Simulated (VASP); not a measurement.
# Adsorption of I2 on the (1 1 0) face of CaF2, part 11 of 11

Does I2 stick to the (1 1 0) face of CaF2, and does it stay whole? The molecule starts over a bridge site, tilted. The start is a cell from a database of measured crystal structures.

VASP 6.6.1, plane waves and PAW; the level of theory is named at each step.

So far. Step 19 (Other level, clean slab, functional optB86b-vdW, disp …): Energy at zero smearing: -89.4903 eV, to be combined with the other two runs at this level. Step 20 (Other level, free molecule, functional optB86b-vdW …): Energy at zero smearing: 1.7320 eV, to be combined with the other two runs at this level.

**21. Other level, slab with the molecule, functional r2SCAN, disp rVV10**

This step: r2SCAN with rVV10; plane waves and PAW (Ca_pv, F, I) (VASP 6.6.1).

System of this step: Ca4IF8. The cell holds 26 atoms: 8 Ca, 16 F and 2 I. Its edges and angles: a = 7.725 Å, b = 5.463 Å, c = 25.665 Å, α = 90.0°, β = 90.0°, γ = 90.0°. It derives from CaF2. Vacuum lies along c.

Contents of INCAR:

```
SYSTEM = Ca4IF8
PREC = Normal
ENCUT = 400
EDIFF = 1E-05
NELM = 120
ISMEAR = 0
SIGMA = 0.05
LREAL = Auto
ALGO = Normal
METAGGA = R2SCAN
LUSE_VDW = .TRUE.
IVDW_NL = 2
BPARAM = 11.95
CPARAM = 0.0093
LASPH = .TRUE.
LORBIT = 11
LWAVE = .FALSE.
LCHARG = .FALSE.
NCORE = 4
IDIPOL = 3
LDIPOL = .TRUE.
DIPOL = 0.5 0.5 0.423
ISYM = 0
```

Contents of POSCAR:

```
Ca4IF8
1.0
    7.7251415845      0.0000000000      0.0000000000
    0.0000000000      5.4625000000      0.0000000000
    0.0000000000      0.0000000000     25.6649561883
Ca F I
8 16 2
Direct
    0.2500000000      0.5000000000      0.2902790900
    0.7500000000      0.5000000000      0.2902790900
    0.5000000000      0.0000000000      0.3655289900
    0.0000000000      0.0000000000      0.3655289900
    0.7503650675      0.5014076944      0.4424857380
    0.2504982758      0.4942563428      0.4434021387
    0.0030276239      0.9922717215      0.5105035193
    0.4957677037      0.9910473468      0.5111516725
    0.5000000000      0.7500000000      0.2902790900
    0.0000000000      0.7500000000      0.2902790900
    0.5000000000      0.2500000000      0.2902790900
    0.0000000000      0.2500000000      0.2902790900
    0.7500000000      0.2500000000      0.3655289900
    0.2500000000      0.2500000000      0.3655289900
    0.7500000000      0.7500000000      0.3655289900
    0.2500000000      0.7500000000      0.3655289900
    0.0017267587      0.7452386775      0.4393426530
    0.4988791876      0.7452510464      0.4397629688
    0.9971675546      0.2480071738      0.4408876890
    0.5038473454      0.2471506352      0.4412733794
    0.2494422925      0.2310644289      0.5150038855
    0.7533786406      0.2451728235      0.5184950723
    0.2494080624      0.7547007554      0.5154239232
    0.7510679554      0.7639104069      0.5138073204
    0.5897592749      0.0681861427      0.7147557117
    0.6869423976      0.2049066518      0.6178038073
```

Contents of KPOINTS:

```
Automatic mesh
0
Gamma
2 3 1
0 0 0
```

Potentials, in the order of the species: Ca_pv, F and I (PBE family, release 64).

Run with:

```console
mpirun -np 4 vasp_std
```

What it wrote:

```text
[banner, memory and clock lines left out]
running    4 mpi-ranks, on    1 nodes
[...]
[... a notice as in an earlier step ...]

 [... a notice as in an earlier step ...]

 LDA part: xc-table for (None), standard interpolation
 POSCAR, INCAR and KPOINTS ok, starting setup
[...]
entering main loop
       N       E                     dE             d eps       ncg     rms          rms(c)
Total rVV10 correction in eV:      6.2819329   202.9199017
DAV:   1     0.354199809098E+04    0.35420E+04   -0.58651E+04  1146   0.162E+03
DAV:   2     0.121094448807E+04   -0.23311E+04   -0.22489E+04   976   0.546E+02
DAV:   3    -0.619270489552E+02   -0.12729E+04   -0.12364E+04  1432   0.306E+02
DAV:   4    -0.297066817303E+03   -0.23514E+03   -0.23397E+03  1394   0.164E+02
DAV:   5    -0.304105710107E+03   -0.70389E+01   -0.70186E+01  1400   0.380E+01    0.190E+01
Total rVV10 correction in eV:      6.5155157   202.9324587
DAV:   6    -0.246875698297E+03    0.57230E+02   -0.21105E+01  1464   0.293E+01    0.859E+00
[...]
DAV:  17    -0.245854316830E+03   -0.96720E-03   -0.21614E-03  1392   0.298E-01    0.514E-02
Total rVV10 correction in eV:      6.9161911   202.9260870
DAV:  18    -0.245855278668E+03   -0.96184E-03   -0.49538E-04  1336   0.128E-01    0.361E-02
Total rVV10 correction in eV:      6.9162618   202.9247085
DAV:  19    -0.245856164384E+03   -0.88572E-03   -0.45500E-04  1200   0.117E-01    0.194E-02
Total rVV10 correction in eV:      6.9162287   202.9239569
DAV:  20    -0.245856971739E+03   -0.80736E-03   -0.24364E-04  1272   0.915E-02    0.164E-02
Total rVV10 correction in eV:      6.9161437   202.9234676
DAV:  21    -0.245857314442E+03   -0.34270E-03   -0.92702E-05  1216   0.470E-02    0.182E-02
Total rVV10 correction in eV:      6.9162495   202.9230338
DAV:  22    -0.245857528121E+03   -0.21368E-03   -0.28533E-05   776   0.319E-02    0.137E-02
Total rVV10 correction in eV:      6.9162668   202.9227022
DAV:  23    -0.245857727569E+03   -0.19945E-03   -0.40147E-05   848   0.346E-02    0.756E-03
Total rVV10 correction in eV:      6.9162553   202.9226203
DAV:  24    -0.245857735590E+03   -0.80213E-05   -0.18615E-05   776   0.255E-02
Total rVV10 correction in eV:      6.9161900   202.9225640
Total rVV10 correction in eV:      6.9162568   202.9225616
   1 F= -.24585774E+03 E0= -.24585774E+03  d E =-.146386E-16
```

Elapsed: 4.3 min, on 4 MPI ranks of Intel Xeon Platinum 8488C (Sapphire Rapids), shared host; peak memory 1.5 GiB; 17 min of CPU time.

OUTCAR, selected parts (step 21):

```text
  Total      -30.5859935    -21.0075875    -21.2986619      0.0635764      0.3669539      0.0305359
  in kB      -45.2475167    -31.0776620    -31.5082641      0.0940521      0.5428547      0.0451733
  external PRESSURE =     -35.9444809 kB  Pullay stress =       0.0000000 kB

 POSITION                                       TOTAL-FORCE (eV/Angst)
 -----------------------------------------------------------------------------------
      1.93129      2.73125      7.45000        -0.001542      0.028378      1.425325
      5.79386      2.73125      7.45000         0.002456      0.003208      1.400620
      3.86257      0.00000      9.38129        -0.010408     -0.036040     -0.600185
      0.00000      0.00000      9.38129         0.017895     -0.031881     -0.640365
      5.79668      2.73894     11.35638        -0.004280     -0.004540      0.024617
      1.93513      2.69988     11.37990        -0.005194     -0.004704      0.004949
      0.02339      5.42028     13.10205        -0.010492      0.000876     -0.017270
      3.82988      5.41360     13.11869         0.013549     -0.003286     -0.019824
      3.86257      4.09688      7.45000         0.005199     -0.587614     -0.351880
      0.00000      4.09688      7.45000        -0.013194     -0.588834     -0.344360
      3.86257      1.36563      7.45000        -0.003914      0.591711     -0.347085
      0.00000      1.36563      7.45000        -0.003217      0.593019     -0.352228
      5.79386      1.36563      9.38129        -0.002586      0.151597     -0.047967
      1.93129      1.36563      9.38129         0.013848      0.127405      0.050090
[...]
-----------------------------------------------------------------------------------
    total drift:                               -0.010306     -0.004234     -0.012238

  FREE ENERGIE OF THE ION-ELECTRON SYSTEM (eV)
  ---------------------------------------------------
  free  energy   TOTEN  =      -245.8577355903 eV

  energy  without entropy=     -245.8577355903  energy(sigma->0) =     -245.85773559

[... 2 parts as in an earlier step ...]

[... 1 further part left out ...]
[key lines of the parts left out:]
E-fermi :  -2.8121
```

Energy at zero smearing: -245.8577 eV, to be combined with the other two runs at this level.

**22. Other level, clean slab, functional r2SCAN, disp rVV10**

This step: r2SCAN with rVV10; plane waves and PAW (Ca_pv, F) (VASP 6.6.1).

System of this step: CaF2. The cell holds 24 atoms: 8 Ca and 16 F. Cell: a = 7.725 Å, b = 5.463 Å, c = 25.665 Å, α = 90.0°, β = 90.0°, γ = 90.0°. It derives from CaF2. Vacuum lies along c.

INCAR: that of step 21 with these lines changed.

```diff
@@ -1,2 +1,2 @@
-SYSTEM = Ca4IF8
+SYSTEM = CaF2
 PREC = Normal
@@ -15,2 +15,3 @@
 LASPH = .TRUE.
+NBANDS = 112
 LORBIT = 11
@@ -21,3 +22,2 @@
 LDIPOL = .TRUE.
-DIPOL = 0.5 0.5 0.423
-ISYM = 0
+DIPOL = 0.5 0.5 0.403
```

Contents of POSCAR:

```
CaF2
1.0
    7.7251415845      0.0000000000      0.0000000000
    0.0000000000      5.4625000000      0.0000000000
    0.0000000000      0.0000000000     25.6649561883
Ca F
8 16
Direct
    0.2500000000      0.5000000000      0.2902790900
    0.7500000000      0.5000000000      0.2902790900
    0.5000000000      0.0000000000      0.3655289900
    0.0000000000      0.0000000000      0.3655289900
    0.7500000000      0.5000000000      0.4443259747
    0.2500000000      0.5000000000      0.4443259747
    0.0000000000      0.0000000000      0.5106866315
    0.5000000000      0.0000000000      0.5106866315
    0.5000000000      0.7500000000      0.2902790900
    0.0000000000      0.7500000000      0.2902790900
    0.5000000000      0.2500000000      0.2902790900
    0.0000000000      0.2500000000      0.2902790900
    0.7500000000      0.2500000000      0.3655289900
    0.2500000000      0.2500000000      0.3655289900
    0.7500000000      0.7500000000      0.3655289900
    0.2500000000      0.7500000000      0.3655289900
    0.0000000000      0.7488802941      0.4408737186
    0.5000000000      0.7488802941      0.4408737186
    0.0000000000      0.2511197059      0.4408737186
    0.5000000000      0.2511197059      0.4408737186
    0.2500000000      0.2371365437      0.5169037253
    0.7500000000      0.2371365437      0.5169037253
    0.2500000000      0.7628634563      0.5169037253
    0.7500000000      0.7628634563      0.5169037253
```

KPOINTS is that of step 21.

PAW data sets: Ca_pv and F (PBE family, release 64).

Run with:

```console
mpirun -np 4 vasp_std
```

What it wrote:

```text
[banner, memory and clock lines left out]
running    4 mpi-ranks, on    1 nodes
[...]
[... a notice as in an earlier step ...]

 [... a notice as in an earlier step ...]

 LDA part: xc-table for (None), standard interpolation
 POSCAR, INCAR and KPOINTS ok, starting setup
[...]
entering main loop
       N       E                     dE             d eps       ncg     rms          rms(c)
Total rVV10 correction in eV:      5.7520761   183.9294428
DAV:   1     0.333351070970E+04    0.33335E+04   -0.54960E+04  1136   0.152E+03
DAV:   2     0.114974896182E+04   -0.21838E+04   -0.20661E+04  1000   0.516E+02
DAV:   3    -0.497113259054E+02   -0.11995E+04   -0.11587E+04  1384   0.293E+02
DAV:   4    -0.247989812115E+03   -0.19828E+03   -0.19737E+03  1352   0.152E+02
DAV:   5    -0.253284721033E+03   -0.52949E+01   -0.52867E+01  1352   0.347E+01    0.181E+01
Total rVV10 correction in eV:      5.9751787   183.9456749
DAV:   6    -0.198460027180E+03    0.54825E+02   -0.19927E+01  1504   0.289E+01    0.726E+00
[...]
DAV:  17    -0.197384455181E+03   -0.48333E-02   -0.10883E-03  1112   0.137E-01    0.512E-02
Total rVV10 correction in eV:      6.3474474   183.9342398
DAV:  18    -0.197386748966E+03   -0.22938E-02   -0.12018E-03  1224   0.169E-01    0.418E-02
Total rVV10 correction in eV:      6.3474306   183.9333919
DAV:  19    -0.197387688294E+03   -0.93933E-03   -0.32554E-04  1344   0.987E-02    0.321E-02
Total rVV10 correction in eV:      6.3474988   183.9331122
DAV:  20    -0.197387857888E+03   -0.16959E-03   -0.63423E-05  1016   0.509E-02    0.165E-02
Total rVV10 correction in eV:      6.3474340   183.9323222
DAV:  21    -0.197388328726E+03   -0.47084E-03   -0.90808E-05  1032   0.444E-02    0.756E-03
Total rVV10 correction in eV:      6.3474139   183.9322176
DAV:  22    -0.197388398300E+03   -0.69574E-04   -0.12544E-05   744   0.216E-02    0.552E-03
Total rVV10 correction in eV:      6.3473878   183.9320931
DAV:  23    -0.197388449347E+03   -0.51047E-04   -0.96438E-06   672   0.161E-02    0.393E-03
Total rVV10 correction in eV:      6.3474066   183.9320516
DAV:  24    -0.197388452009E+03   -0.26625E-05   -0.41476E-06   680   0.137E-02
Total rVV10 correction in eV:      6.3474054   183.9319995
Total rVV10 correction in eV:      6.3474210   183.9320102
   1 F= -.19738845E+03 E0= -.19738845E+03  d E =-.703502E-16
```

It took 5.8 min on 4 MPI ranks; peak memory 1.5 GiB; 21 min of CPU time.

Parts of OUTCAR (step 22):

```text
  Total      -31.5582385    -20.8976989    -21.8365883      0.0000000      0.0000000      0.0000000
  in kB      -46.6858114    -30.9150978    -32.3040477      0.0000000      0.0000000      0.0000000
  external PRESSURE =     -36.6349856 kB  Pullay stress =       0.0000000 kB

 POSITION                                       TOTAL-FORCE (eV/Angst)
 -----------------------------------------------------------------------------------
      1.93129      2.73125      7.45000         0.000000     -0.000000      1.435794
      5.79386      2.73125      7.45000         0.000000     -0.000000      1.435794
      3.86257      0.00000      9.38129         0.000000     -0.000000     -0.623713
      0.00000      0.00000      9.38129        -0.000000     -0.000000     -0.623713
      5.79386      2.73125     11.40361        -0.000000     -0.000000     -0.030128
      1.93129      2.73125     11.40361        -0.000000     -0.000000     -0.030128
      0.00000      0.00000     13.10675         0.000000     -0.000000     -0.054937
      3.86257      0.00000     13.10675         0.000000     -0.000000     -0.054937
      3.86257      4.09688      7.45000         0.000000     -0.584408     -0.358173
      0.00000      4.09688      7.45000         0.000000     -0.584408     -0.358173
      3.86257      1.36563      7.45000        -0.000000      0.584408     -0.358173
      0.00000      1.36563      7.45000         0.000000      0.584408     -0.358173
      5.79386      1.36563      9.38129        -0.000000      0.146302      0.052970
      1.93129      1.36563      9.38129         0.000000      0.146302      0.052970
[...]
-----------------------------------------------------------------------------------
    total drift:                                0.000000      0.000000     -0.245185

  FREE ENERGIE OF THE ION-ELECTRON SYSTEM (eV)
  ---------------------------------------------------
  free  energy   TOTEN  =      -197.3884520090 eV

  energy  without entropy=     -197.3884520090  energy(sigma->0) =     -197.38845201

[... 2 parts as in an earlier step ...]

[... 1 further part left out ...]
[key lines of the parts left out:]
E-fermi :  -4.6163
```

Energy at zero smearing: -197.3885 eV, to be combined with the other two runs at this level.

**23. Other level, free molecule, functional r2SCAN, disp rVV10**

This step: r2SCAN with rVV10; plane waves and PAW (I) (VASP 6.6.1).

System of this step: I2. The cell holds 2 atoms: 2 I. Its edges and angles: a = 13.000 Å, b = 12.500 Å, c = 14.000 Å, α = 90.0°, β = 90.0°, γ = 90.0°. Vacuum lies along a, b and c.

Contents of INCAR:

```
SYSTEM = I
PREC = Normal
ENCUT = 400
EDIFF = 1E-05
NELM = 120
ISMEAR = 0
SIGMA = 0.01
LREAL = Auto
ALGO = Normal
METAGGA = R2SCAN
LUSE_VDW = .TRUE.
IVDW_NL = 2
BPARAM = 11.95
CPARAM = 0.0093
LASPH = .TRUE.
NBANDS = 13
LORBIT = 11
LWAVE = .FALSE.
LCHARG = .FALSE.
NCORE = 4
ISYM = 0
```

Contents of POSCAR:

```
I
1.0
   13.0000000000      0.0000000000      0.0000000000
    0.0000000000     12.5000000000      0.0000000000
    0.0000000000      0.0000000000     14.0000000000
I
2
Direct
    0.4296049600      0.4713577033      0.5645472735
    0.5703950400      0.5286422967      0.4354527265
```

Contents of KPOINTS:

```
Automatic mesh
0
Gamma
1 1 1
0 0 0
```

PAW data sets: I (PBE family, release 64).

Run with:

```console
mpirun -np 4 vasp_gam
```

What it wrote:

```text
[banner, memory and clock lines left out]
running    4 mpi-ranks, on    1 nodes
[...]
[... a notice as in an earlier step ...]

 [... a notice as in an earlier step ...]

 [... a notice as in an earlier step ...]

 LDA part: xc-table for (None), standard interpolation
 POSCAR, INCAR and KPOINTS ok, starting setup
[...]
entering main loop
       N       E                     dE             d eps       ncg     rms          rms(c)
Total rVV10 correction in eV:      0.7416228    18.9907616
DAV:   1     0.832001627382E+02    0.83200E+02   -0.24180E+03    26   0.481E+02
DAV:   2    -0.704369475949E+01   -0.90244E+02   -0.87730E+02    39   0.700E+01
DAV:   3    -0.490469106323E+02   -0.42003E+02   -0.41884E+02    52   0.634E+01
DAV:   4    -0.503401121267E+02   -0.12932E+01   -0.12931E+01    26   0.165E+01
DAV:   5    -0.503582243397E+02   -0.18112E-01   -0.18111E-01    36   0.271E+00    0.568E+00
Total rVV10 correction in eV:      0.7421240    18.9935150
[...]
DAV:  13    -0.478995849526E+02   -0.77632E-03   -0.18172E-04    26   0.122E-01    0.610E-02
Total rVV10 correction in eV:      0.7433903    18.9940090
DAV:  14    -0.478999981115E+02   -0.41316E-03   -0.90144E-05    26   0.901E-02    0.619E-03
Total rVV10 correction in eV:      0.7433974    18.9923470
DAV:  15    -0.479004611388E+02   -0.46303E-03   -0.16312E-04    26   0.105E-01    0.503E-03
Total rVV10 correction in eV:      0.7434065    18.9915208
DAV:  16    -0.479006560784E+02   -0.19494E-03   -0.29471E-05    36   0.475E-02    0.109E-02
Total rVV10 correction in eV:      0.7434120    18.9912145
DAV:  17    -0.479007107040E+02   -0.54626E-04   -0.60771E-06    26   0.244E-02    0.391E-03
Total rVV10 correction in eV:      0.7434194    18.9909643
DAV:  18    -0.479007535299E+02   -0.42826E-04   -0.45163E-06    26   0.211E-02    0.266E-03
Total rVV10 correction in eV:      0.7434216    18.9908795
DAV:  19    -0.479007661161E+02   -0.12586E-04   -0.96084E-07    36   0.109E-02    0.283E-03
Total rVV10 correction in eV:      0.7434219    18.9908190
DAV:  20    -0.479007729410E+02   -0.68248E-05   -0.82739E-07    28   0.111E-02
Total rVV10 correction in eV:      0.7434229    18.9907535
Total rVV10 correction in eV:      0.7434224    18.9907993
   1 F= -.47900773E+02 E0= -.47900773E+02  d E =-.260868E-49
```

Run time: 3.9 min. Hardware: 4 MPI ranks; peak memory 2 GiB.

Parts of OUTCAR (step 23):

```text
  Total       -0.0389343     -0.0531520     -0.0461716     -0.0159888      0.0204305      0.0438158
  in kB       -0.0274196     -0.0374325     -0.0325165     -0.0112602      0.0143883      0.0308575
  external PRESSURE =      -0.0324562 kB  Pullay stress =       0.0000000 kB

 POSITION                                       TOTAL-FORCE (eV/Angst)
 -----------------------------------------------------------------------------------
      5.58486      5.89197      7.90366         0.021992      0.003844     -0.021852
      7.41514      6.60803      6.09634        -0.021992     -0.003844      0.021852
 -----------------------------------------------------------------------------------
    total drift:                                0.000014      0.000022     -0.000000

  FREE ENERGIE OF THE ION-ELECTRON SYSTEM (eV)
  ---------------------------------------------------
  free  energy   TOTEN  =       -47.9007729410 eV

  energy  without entropy=      -47.9007729410  energy(sigma->0) =      -47.90077294

[... 2 parts as in an earlier step ...]

[... 1 further part left out ...]
[key lines of the parts left out:]
E-fermi :  -6.0766
```

Energy at zero smearing: -47.9008 eV, to be combined with the other two runs at this level.

**24. The adsorption energy by level of theory**

This step: adsorption energy by level of theory; plane waves and PAW (VASP 6.6.1).

This step runs nothing: it gathers the runs above.

First row relaxed at its own level; the others are single points on its geometries, with its data sets and cutoff. Adsorption energy by level:

| functional | dispersion | adsorption energy (eV) | core seconds of the three runs |
| --- | --- | --- | --- |
| r2SCAN | none | -0.3952 | - |
| PBE | none | -0.2932 | 688.8 |
| PBE | D3(BJ) | -0.611 | 760.8 |
| RPBE | none | -0.1047 | 554.4 |
| optB86b-vdW | nonlocal | -0.649 | 1464 |
| r2SCAN | rVV10 | -0.5685 | 3333 |

The levels span 0.54 eV: optB86b-vdW + nonlocal binds most (-0.65 eV) and RPBE least (-0.10 eV). All three parts sit off each level's own minimum, so relaxing them would move these numbers somewhat.

**25. Summary of results**

- adsorption energy: -0.395 eV
- shortest molecule-surface distance: 2.61 Å
- nearest pair: I-F
- highest filled level below the vacuum, with the molecule: 6.43 eV
- change of that level's depth: -0.564 eV

I2 binds by 0.40 eV, with I-F at 2.61 Å as the closest contact, and the energy to take an electron out through the upper face falls by 0.56 eV. At the end the adsorbate's closest contact with the slab is I-F at 2.61 Å, 0.56 Å to the side of the slab's atom, and its lowest atom lies 2.55 Å above the highest atom of the slab. The most stretched bond, I-I, goes from 2.67 Å in the free molecule to 2.70 Å, so the molecule stays whole. The closest contact is 1.33 times the sum of the covalent radii, between a bond and a van der Waals contact. All runs with the molecule are without spin. The energy includes any attraction or repulsion between the molecule and its images. The functional lacks long-range dispersion, so weak binding is likely underestimated. The energy holds no zero-point or thermal part and belongs to this coverage, this thin slab and the geometry reached, which no test shows to be a minimum. The program warned about the flatness of the vacuum, which adds doubt to these levels. Semilocal band edges put the ionisation potential too low and the gap too small. Spin-orbit coupling is left out, which matters for the heavy elements here. The cell in the plane was kept as given and was not relaxed here. The slab has a gap, so the level below the vacuum is counted from the highest filled level. LASPH is on in the runs with optB86b-vdW and r2SCAN and off in those with PBE and RPBE, so these rows differ in more than the functional. With the molecule the gap falls from 5.84 to 2.45 eV, so the highest filled level may be the molecule's own, and its change is no shift of the slab's bands.

[Lines on the potential files, build, host, timing and source positions are cut from VASP's logs without a mark.]

[Logs are printed without paths, hosts, clocks, repeated set-up lines and the standing remarks that a program may print on its own settings, such as how far it seeks lower states.]

[Hosts, paths, dates, database ids (printed as entryN), source tags and the programs' standing remarks are cut or masked in the printed files.]

[Runs that stopped without an error message from VASP are left out.]

[In band tables of VASP the shares of atoms and orbitals are scaled to a sum of 1 inside the atoms' spheres.]
